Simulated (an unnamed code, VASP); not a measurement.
# Cross-check of ZrS2 between VASP and the unnamed code

One calculation is typed for both programs; each brings its own data sets and cutoff. How far apart do they land?

Program: the unnamed code. Level of theory: plane waves, with VASP 6.6.1 beside it; band structure at HSE06 and band structure at r2SCAN-EpsX. Results are calculated unless marked as measured.

## Step 1: The structure

The structure is trigonal, space group P-3m1 (No. 164). The conventional cell has a = 3.661 Å, b = 3.661 Å, c = 5.827 Å, α = 90.00°, β = 90.00°, γ = 120.00°. Zr has 6 S at 2.53 Å nearest. Nearest to S lie 3 Zr at 2.53 Å. Farther neighbours and most contacts between anions are not listed.

Coordinates:

```xyz
3
Lattice="3.6615 0.0000 0.0000 -1.8307 3.1710 0.0000 0.0000 0.0000 5.8270" Properties=species:S:1:pos:R:3 pbc="T T T"
Zr    0.0000    0.0000    0.0000
S     0.0000    2.1140    1.3863
S     1.8307    1.0570    4.4407
```

## Step 2: VASP: band structure, HSE06

The same path points are solved in both programs, so levels can be compared one by one.

Lines of VASP's logs that name or quote its potential files are left out.

The input, INCAR:

```
SYSTEM = ZrS2
PREC = Accurate
ENCUT = 350
EDIFF = 1E-06
NELM = 100
ISMEAR = 0
SIGMA = 0.03
LREAL = .FALSE.
ALGO = Normal
LHFCALC = .TRUE.
AEXX = 0.25
GGA = PE
HFSCREEN = 0.2
LASPH = .TRUE.
NBANDS = 18
PRECFOCK = Fast
LORBIT = 11
LWAVE = .FALSE.
LCHARG = .FALSE.
KPAR = 4
```

The input, POSCAR:

```
ZrS2
1.0
    3.6614999931      0.0000000000      0.0000000000
   -1.8307499965      3.1709520100      0.0000000000
    0.0000000000      0.0000000000      5.8270000000
Zr S
1 2
Direct
    0.0000000000      0.0000000000      0.0000000000
    0.3333333333      0.6666666667      0.2379099700
    0.6666666667      0.3333333333      0.7620900300
```

The input, KPOINTS:

```
Automatic mesh
0
Gamma
5 5 3
0 0 0
```

The input, KPOINTS_OPT:

```
Line mode
10
Line-mode
Reciprocal
  0.00000000   0.00000000   0.00000000 GAMMA
  0.50000000   0.00000000   0.00000000 M

  0.50000000   0.00000000   0.00000000 M
  0.33333333   0.33333333   0.00000000 K

  0.33333333   0.33333333   0.00000000 K
  0.00000000   0.00000000   0.00000000 GAMMA

  0.00000000   0.00000000   0.00000000 GAMMA
  0.00000000   0.00000000   0.50000000 A

  0.00000000   0.00000000   0.50000000 A
  0.50000000   0.00000000   0.50000000 L

  0.50000000   0.00000000   0.50000000 L
  0.33333333   0.33333333   0.50000000 H

  0.33333333   0.33333333   0.50000000 H
  0.00000000   0.00000000   0.50000000 A

  0.50000000   0.00000000   0.50000000 L
  0.50000000   0.00000000   0.00000000 M

  0.33333333   0.33333333   0.00000000 K
  0.33333333   0.33333333   0.50000000 H
```

The projector-augmented-wave data sets are Zr_sv and S (PBE family, release 64).

The run is started by

```console
mpirun -np 4 vasp_std
```

Numbers of over 12 decimals in the logs are rounded to 6 here.

What it wrote:

```text
[banner, memory and clock lines left out]
running    4 mpi-ranks, on    1 nodes
 distrk:  each k-point on    1 cores,    4 groups
 distr:  one band on    1 cores,    1 groups

 POSCAR found type information on POSCAR ZrS
 POSCAR found :  2 types and       3 ions
 LDA part: xc-table for (Slater+PW92), standard interpolation
 found WAVECAR, reading the header
 POSCAR, INCAR and KPOINTS ok, starting setup
 FFT: planning ... GRIDC
 FFT: planning ... GRID_SOFT
 FFT: planning ... GRID
 reading WAVECAR
 the WAVECAR file was read successfully
 initial charge from wavefunction
 entering main loop
       N       E                     dE             d eps       ncg     rms          rms(c)
DAV:   1    -0.254789834279E+02   -0.25479E+02   -0.17506E+00   442   0.756E+00    0.360E+00
DAV:   2    -0.254480207488E+02    0.30963E-01   -0.98858E-02   448   0.241E+00    0.258E+00
DAV:   3    -0.254454698773E+02    0.25509E-02   -0.47753E-02   514   0.115E+00    0.178E+00
DAV:   4    -0.254458010262E+02   -0.33115E-03   -0.37460E-03   634   0.373E-01    0.106E+00
DAV:   5    -0.254452076626E+02    0.59336E-03   -0.14447E-03   512   0.237E-01    0.574E-01
DAV:   6    -0.254452032424E+02    0.44203E-05   -0.39150E-04   520   0.115E-01    0.285E-01
DAV:   7    -0.254451778527E+02    0.25390E-04   -0.26668E-05   610   0.387E-02    0.160E-01
DAV:   8    -0.254451718258E+02    0.60269E-05   -0.14926E-05   538   0.252E-02    0.895E-02
DAV:   9    -0.254451708236E+02    0.10023E-05   -0.30145E-06   462   0.136E-02    0.467E-02
DAV:  10    -0.254451706399E+02    0.18371E-06   -0.89830E-07   268   0.812E-03
   1 F= -.25445171E+02 E0= -.25445171E+02  d E =-.145783E-16
 Start KPOINTS_OPT (optional k-point list driver)
k-point batch [1-12\90]
       N       E                     dE             ncg
DAV:   1    -0.979381444214E+03   -0.55958E+04      440
DAV:   2    -0.295598362089E+04   -0.19766E+04      534
DAV:   3    -0.312623680566E+04   -0.17025E+03      692
DAV:   4    -0.313217448601E+04   -0.59377E+01      596
DAV:   5    -0.313235607535E+04   -0.18159E+00      664
DAV:   6    -0.313236200980E+04   -0.59344E-02      664
DAV:   7    -0.313236213234E+04   -0.12255E-03      674
DAV:   8    -0.313236213415E+04   -0.18057E-05      478
DAV:   9    -0.313236213422E+04   -0.73447E-07      480
[...]
k-point batch [85-90\90]
       N       E                     dE             ncg
DAV:   1     0.348218702429E+04   -0.48457E+04      216
DAV:   2     0.252403843695E+04   -0.95815E+03      254
DAV:   3     0.244548660677E+04   -0.78552E+02      350
DAV:   4     0.244238006694E+04   -0.31065E+01      306
DAV:   5     0.244229357411E+04   -0.86493E-01      322
DAV:   6     0.244229083653E+04   -0.27376E-02      304
DAV:   7     0.244229077261E+04   -0.63920E-04      310
DAV:   8     0.244229077091E+04   -0.16969E-05      230
DAV:   9     0.244229077085E+04   -0.65946E-07      230
```

Parts of OUTCAR (step 2):

```text
ion  position               nearest neighbor table
   1  0.000  0.000  0.000-   2 2.53   3 2.53   2 2.53   3 2.53   3 2.53   2 2.53
   2  0.333  0.667  0.238-   1 2.53   1 2.53   1 2.53
   3  0.667  0.333  0.762-   1 2.53   1 2.53   1 2.53

  LATTYP: Found a hexagonal cell.
 ALAT       =     3.6614999931
 C/A-ratio  =     1.5914242827

 Subroutine GETGRP returns: Found 12 space group operations
 (whereof 12 operations were pure point group operations)

The static configuration has the point symmetry D_3d.

 Found     12 irreducible k-points:

   k-points           NKPTS =     12   k-points in BZ     NKDIM =     75   number of bands    NBANDS=     18

   dimension x,y,z NGX =    24 NGY =   24 NGZ =   36
   dimension x,y,z NGXF=    48 NGYF=   48 NGZF=   72

   ENCUT  =  350.0 eV  25.72 Ry    5.07 a.u.   5.59  5.59  8.89*2*pi/ulx,y,z

   NELECT =      24.0000    total number of electrons

 k-points in reciprocal lattice and weights: Automatic mesh
   0.00000000  0.00000000  0.00000000       0.013
   0.20000000  0.00000000  0.00000000       0.080
   0.40000000  0.00000000  0.00000000       0.080
   0.20000000  0.20000000  0.00000000       0.080
   0.40000000  0.20000000  0.00000000       0.080
   0.00000000  0.00000000  0.33333333       0.027
   0.20000000  0.00000000  0.33333333       0.080
   0.00000000  0.20000000  0.33333333       0.080
   0.40000000  0.00000000  0.33333333       0.080
   0.00000000  0.40000000  0.33333333       0.080
   0.20000000  0.20000000  0.33333333       0.160
   0.40000000  0.20000000  0.33333333       0.160

  exchange ACFDT corr.  =         0.00000000  see jH, gK, PRB 81, 115126

 average (electrostatic) potential at core
       1 -74.4975       2 -82.0990       3 -82.0990

 E-fermi :   4.3366

 k-point     1 :       0.0000    0.0000    0.0000
  band No.  band energies     occupation
    ...
      8       0.7453      2.00000
      9       0.7453      2.00000
     10       3.9960      2.00000
     11       3.9960      2.00000
     12       4.1713      2.00000
     13       6.6014      0.00000
     14       6.6014      0.00000
     15       7.7699      0.00000
     16      10.4228      0.00000
     17      10.4228      0.00000
    ...

 k-point     2 :       0.2000    0.0000    0.0000
  band No.  band energies     occupation
    ...
      8       0.5258      2.00000
      9       1.0034      2.00000
     10       1.9837      2.00000
     11       3.1799      2.00000
     12       4.0354      2.00000
     13       6.6488      0.00000
     14       7.6293      0.00000
     15       8.1582      0.00000
     16       9.9340      0.00000
     17      10.3537      0.00000
    ...

 k-point     3 :       0.4000    0.0000    0.0000
  band No.  band energies     occupation
    ...
      8       0.8926      2.00000
      9       1.2218      2.00000
     10       1.2392      2.00000
     11       2.6041      2.00000
     12       2.6758      2.00000
     13       6.2831      0.00000
     14       8.4315      0.00000
     15       8.7953      0.00000
     16      11.0197      0.00000
     17      11.1010      0.00000
    ...

  energy-cutoff  :      350.00
  volume of cell :       67.65
      direct lattice vectors                 reciprocal lattice vectors
     3.661499993  0.000000000  0.000000000     0.273112113  0.157681352  0.000000000
    -1.830749997  3.170952010  0.000000000     0.000000000  0.315362704  0.000000000
     0.000000000  0.000000000  5.827000000     0.000000000  0.000000000  0.171614896

 POSITION                                       TOTAL-FORCE (eV/Angst)
 -----------------------------------------------------------------------------------
      0.00000      0.00000      0.00000        -0.000000      0.000000      0.000000
     -0.00000      2.11397      1.38630         0.000000      0.000000      0.581428
      1.83075      1.05698      4.44070        -0.000000      0.000000     -0.581428
 -----------------------------------------------------------------------------------
    total drift:                                0.000000     -0.000000     -0.000000

  FREE ENERGIE OF THE ION-ELECTRON SYSTEM (eV)
  ---------------------------------------------------
  free  energy   TOTEN  =       -25.4451706399 eV

  energy  without entropy=      -25.4451706399  energy(sigma->0) =      -25.44517064

 total charge
# of ion       s       p       d       tot
------------------------------------------
    1        2.176   6.040   1.377   9.593
    2        1.337   2.465   0.000   3.802
    3        1.337   2.465   0.000   3.802
--------------------------------------------------
tot          4.850  10.971   1.377  17.198

[... 3 further parts left out ...]
```

The k-mesh is coarse for exact exchange; levels may shift by about 0.1 eV on a finer one. The PAW data sets were made with PBE, which is usual practice but a small mismatch for other functionals.

(Continued in part 2 of 3.)

[Lines on the potential files, build, host, timing and source positions are cut from VASP's logs without a mark.]

[Logs are printed without paths, hosts, clocks, repeated set-up lines and the standing remarks that a program may print on its own settings, such as how far it seeks lower states.]

[Hosts, paths, dates, database ids (printed as entryN), source tags and the programs' standing remarks are cut or masked in the printed files.]
